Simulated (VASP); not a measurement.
# AgSn4O8 (a cell with a defect) in VASP: further runs, part 3 of 4

VASP 6.6.1.

**5. Single point, PBE**

The input, INCAR:

```
SYSTEM = AgSn4O8
PREC     = Accurate       ! precision mode
ENCUT    = 520            ! plane-wave cutoff, eV
EDIFF    = 1E-6           ! SCF threshold, eV
ISMEAR   = 0              ! smearing method
SIGMA    = 0.02           ! smearing width, eV
LREAL    = .False.        ! projectors in reciprocal space
LASPH    = .True.         ! aspherical terms in the spheres
NELM     = 100            ! most SCF steps
ALGO     = Fast           ! electronic algorithm
ISIF     = 2              ! what is computed and relaxed
LWAVE    = .False.        ! write WAVECAR
LCHARG   = .True.         ! write CHGCAR
GGA      = PE             ! functional
LELF     = .True.         ! ELF
LVHAR    = .True.       
NELECT   = 114.0        
NBANDS   = 70             ! bands
```

The input, KPOINTS:

```
regular mesh
0
Gamma
  3 3 3
  0 0 0
```

The input, POSCAR:

```
AgSn4O8
1.0
   -4.8265175878      0.0000000000      3.2381666811
    4.8265175878      0.0000000000      3.2381666811
    0.0000000000      4.8283675482     -3.2381666811
Sn O Ag
4 8 1
Direct
    0.2313376137      0.7930865249      0.5244242437
    0.7676199613      0.2079568189      0.4755768854
   -0.0005190737      0.0005205993     -0.0000031066
    0.4994761889      0.5005158619     -0.0000031066
    0.0008853453      0.3298394972      0.2899249044
    0.4600854565      0.7890396084      0.2899249044
    0.9347988808      0.7910820110      0.2258808985
    0.4408714242      0.1931425020      0.1340140314
    0.5580897794      0.8078823013      0.8659721859
    0.0641543955      0.2099578630      0.7741121534
    0.9980709989      0.6711984720      0.7100733252
    0.5388749024      0.2120023755      0.7100733252
    0.4994752680      0.5005110044      0.4999863776
```

Potentials or basis: VASP PAW PBE potentials, release 64 (Sn_d, O, Ag).

Run with:

```
cat potpaw_PBE.64/Sn_d/POTCAR potpaw_PBE.64/O/POTCAR potpaw_PBE.64/Ag/POTCAR > POTCAR
mpirun -np 1 vasp_std > vasp.out
```

OUTCAR:

```text
SYSTEM = AgSn4O8
   PREC = Accurate
   ENCUT = 520
   EDIFF = 1E-6
   ISMEAR = 0
   LREAL = .False.
   LASPH = .True.
   NELM = 100
   ISIF = 2
   GGA = PE
   NELECT = 114.0

 ion  position               nearest neighbor table
   1  0.231  0.793  0.524-   7 2.02  11 2.04  12 2.04   5 2.18   6 2.18   9 2.23  13 2.71   2 3.30
                             2 3.30   4 3.52   3 3.52   3 3.68   4 3.68
   2  0.768  0.208  0.476-  10 2.02   6 2.04   5 2.04  12 2.18  11 2.18   8 2.23  13 2.71   1 3.30
                             1 3.30   4 3.52   3 3.52   4 3.68   3 3.68
   3  0.999  0.001  1.000-  10 2.07   7 2.07   9 2.12   8 2.12  11 2.12   5 2.12  13 2.91  13 2.91
                             4 3.24   4 3.24   1 3.52   2 3.52   2 3.68   1 3.68
   4  0.499  0.501  1.000-  10 2.07   7 2.07   9 2.12   8 2.12  12 2.12   6 2.12  13 2.91  13 2.91
                             3 3.24   3 3.24   1 3.52   2 3.52   2 3.68   1 3.68
   5  0.001  0.330  0.290-   2 2.04   3 2.12   1 2.18  13 2.40
   6  0.460  0.789  0.290-   2 2.04   4 2.12   1 2.18  13 2.40
   7  0.935  0.791  0.226-   1 2.02   3 2.07   4 2.07
   8  0.441  0.193  0.134-   3 2.12   4 2.12  13 2.14   2 2.23
   9  0.558  0.808  0.866-   3 2.12   4 2.12  13 2.14   1 2.23
  10  0.064  0.210  0.774-   2 2.02   4 2.07   3 2.07
  11  0.998  0.671  0.710-   1 2.04   3 2.12   2 2.18  13 2.40
  12  0.539  0.212  0.710-   1 2.04   4 2.12   2 2.18  13 2.40
  13  0.499  0.501  0.500-   8 2.14   9 2.14   5 2.40   6 2.40  12 2.40  11 2.40   2 2.71   1 2.71
                             3 2.91   4 2.91   3 2.91   4 2.91

  LATTYP: Found a face centered orthorhombic cell.
 ALAT       =     6.4763333622
 B/A-ratio  =     1.4905093107
 C/A-ratio  =     1.4910806094

  Lattice vectors:

 A1 = (   4.8265175878,   4.8283675482,   0.0000000000)
 A2 = (   0.0000000000,   4.8283675482,   3.2381666811)
 A3 = (   4.8265175878,   0.0000000000,   3.2381666811)

Analysis of symmetry for initial positions (statically):
=====================================================================
[... 169 lines left out ...]
 maximum number of plane-waves:      4076
 NGX is ok and might be reduce to    48
   NGX = 21   NGY = 21   NGZ = 21

 number of electron     114.0000014 magnetization

 Free energy of the ion-electron system (eV)
  ---------------------------------------------------
  ext. energy  EPLUGINS =         0.00000000
  ---------------------------------------------------
  free energy    TOTEN  =       -81.48411537 eV

  energy without entropy =      -81.48411533  energy(sigma->0) =      -81.48411535

 E-fermi :   8.4261     XC(G=0): -11.6770

 val. band max:        8.3608198364   @ k =  -0.3333   0.3333   0.0000
 cond. band min:       8.4893385531   @ k =   0.0000   0.0000   0.0000
 fundamental gap:      0.1285187167
 Fermi energy:         8.4261118850

 k-point     1 :       0.0000    0.0000    0.0000
  band No.  band energies     occupation
      1     -14.0502      2.00000
      2     -13.8465      2.00000
      3     -13.6315      2.00000
      4     -13.3956      2.00000
      5     -13.3856      2.00000
      6     -13.3488      2.00000
[... 709 lines left out ...]
     68      16.6173      0.00000
     69      17.0114      0.00000
 [bands above 69 left out]

------------------------ aborting loop because EDIFF is reached ----------------------------------------

  FORCE on cell =-STRESS in cart. coord.  units (eV):
  Direction    XX          YY          ZZ          XY          YZ          ZX
  --------------------------------------------------------------------------------------
  -------------------------------------------------------------------------------------
  Total        2.3801204      3.7981303     -0.6011669     -1.5409162      0.0000000      0.0000000
  in kB       25.2665587     40.3196753     -6.3817862    -16.3578487      0.0000000      0.0000000
  external PRESSURE =      19.7348159 kB  Pullay stress =       0.0000000 kB

 VOLUME and BASIS-vectors are now :
 -----------------------------------------------------------------------------
  energy-cutoff  :      520.00
  volume of cell :      150.93
      direct lattice vectors                 reciprocal lattice vectors
    -4.826517588  0.000000000  3.238166681    -0.103594360  0.103554668  0.154408358
     4.826517588  0.000000000  3.238166681     0.103594360  0.103554668  0.154408358
     0.000000000  4.828367548 -3.238166681     0.000000000  0.207109337  0.000000000

 POSITION                                       TOTAL-FORCE (eV/Angst)
 -----------------------------------------------------------------------------------
      2.71129      2.53211      1.61908        -0.026727      0.019107     -0.000000
     -2.70122      2.29626      1.61908         0.026308     -0.019639      0.000000
     -4.82150      4.82835      0.00001         0.000146      0.000132     -0.000540
      0.00502      4.82835     -0.00002         0.000146      0.000132      0.000540
      1.58770      1.39986      0.13212         0.007808     -0.002113      0.040794
      1.58770      1.39986      3.10605         0.007808     -0.002113     -0.040794
     -0.69365      1.09064      4.85725         0.008070     -0.009115     -0.000000
     -1.19567      0.64707      1.61908        -0.037284      0.030377     -0.000000
      1.20563      4.18123      1.61908         0.037378     -0.030862     -0.000000
      0.70372      3.73770     -1.61908        -0.008623      0.009618      0.000000
     -1.57766      3.42850      3.10604        -0.007638      0.002094     -0.040599
     -1.57766      3.42850      0.13213        -0.007638      0.002094      0.040599
      0.00500      2.41412      1.61908         0.000246      0.000288     -0.000000
 -----------------------------------------------------------------------------------
    total drift:                                0.000144     -0.000142     -0.003253

  FREE ENERGIE OF THE ION-ELECTRON SYSTEM (eV)
  ---------------------------------------------------
  free  energy   TOTEN  =       -81.4841153665 eV

  energy  without entropy=      -81.4841153278  energy(sigma->0) =      -81.48411535
```

OSZICAR:

```text
N       E                     dE             d eps       ncg     rms          rms(c)
DAV:   1     0.171928305489E+04    0.17193E+04   -0.52410E+04  1658   0.255E+03
DAV:   2     0.284779758730E+03   -0.14345E+04   -0.13550E+04  1424   0.778E+02
DAV:   3    -0.593684204590E+02   -0.34415E+03   -0.33200E+03  1492   0.277E+02
DAV:   4    -0.920059630451E+02   -0.32638E+02   -0.31823E+02  1680   0.922E+01
DAV:   5    -0.932221875781E+02   -0.12162E+01   -0.12085E+01  1600   0.181E+01    0.238E+01
RMM:   6    -0.814406211906E+02    0.11782E+02   -0.39418E+01  1822   0.242E+01    0.179E+01
RMM:   7    -0.815135551742E+02   -0.72934E-01   -0.67335E+00  1950   0.108E+01    0.751E+00
RMM:   8    -0.814812178022E+02    0.32337E-01   -0.11468E+00  2108   0.385E+00    0.301E+00
RMM:   9    -0.814796038934E+02    0.16139E-02   -0.22772E-01  1903   0.238E+00    0.603E-01
RMM:  10    -0.814826123251E+02   -0.30084E-02   -0.88768E-02  2227   0.120E+00    0.336E-01
RMM:  11    -0.814839564994E+02   -0.13442E-02   -0.17182E-02  2065   0.516E-01    0.208E-01
RMM:  12    -0.814841308371E+02   -0.17434E-03   -0.30103E-03  2164   0.237E-01    0.755E-02
RMM:  13    -0.814841063383E+02    0.24499E-04   -0.79129E-04  2040   0.109E-01    0.174E-02
RMM:  14    -0.814841108910E+02   -0.45527E-05   -0.16324E-04  2110   0.575E-02    0.872E-03
RMM:  15    -0.814841147656E+02   -0.38746E-05   -0.42426E-05  2102   0.225E-02    0.380E-03
RMM:  16    -0.814841153665E+02   -0.60090E-06   -0.34420E-06  1345   0.839E-03
   1 F= -.81484115E+02 E0= -.81484115E+02  d E =-.387466E-07
```

Run time: 99 s. Hardware: 1 thread of Intel Xeon 6975P-C (Granite Rapids), shared host; peak memory 0.37 GiB.

What came out:

```
Free energy            : -81.4841 eV
Largest force          : 0.048 eV/Å
Band gap on the k mesh : 0.13 eV, indirect (least direct gap 0.94 eV)
```

Forces in eV/Å, atoms in the order of the input:
```
Sn  -0.027  0.019  0.000
Sn   0.026 -0.020  0.000
Sn   0.000  0.000 -0.001
Sn   0.000  0.000  0.001
O    0.008 -0.002  0.041
O    0.008 -0.002 -0.041
O    0.008 -0.009  0.000
O   -0.037  0.030  0.000
O    0.037 -0.031  0.000
O   -0.009  0.010  0.000
O   -0.008  0.002 -0.041
O   -0.008  0.002  0.041
Ag   0.000  0.000  0.000
```

Levels at points of the mesh, in eV from the valence-band top:
```tsv
k point	band 54	band 55	band 56	band 57	band 58	band 59	band 60	band 61
(0.00, 0.00, 0.00)	-2.27	-2.17	-1.07	-0.81	0.13	2.54	3.00	4.02
```

Caveat: the k mesh is coarse (spacing up to 0.45 Å⁻¹), so the values aren't converged; the cell carries a net charge on a neutralising background, which shifts energy and pressure; the cell is charged against a uniform background, so pressure and absolute levels hang on convention; spin-orbit coupling is left out, which moves the levels of the heavy elements.

[end of part 3 of 4]
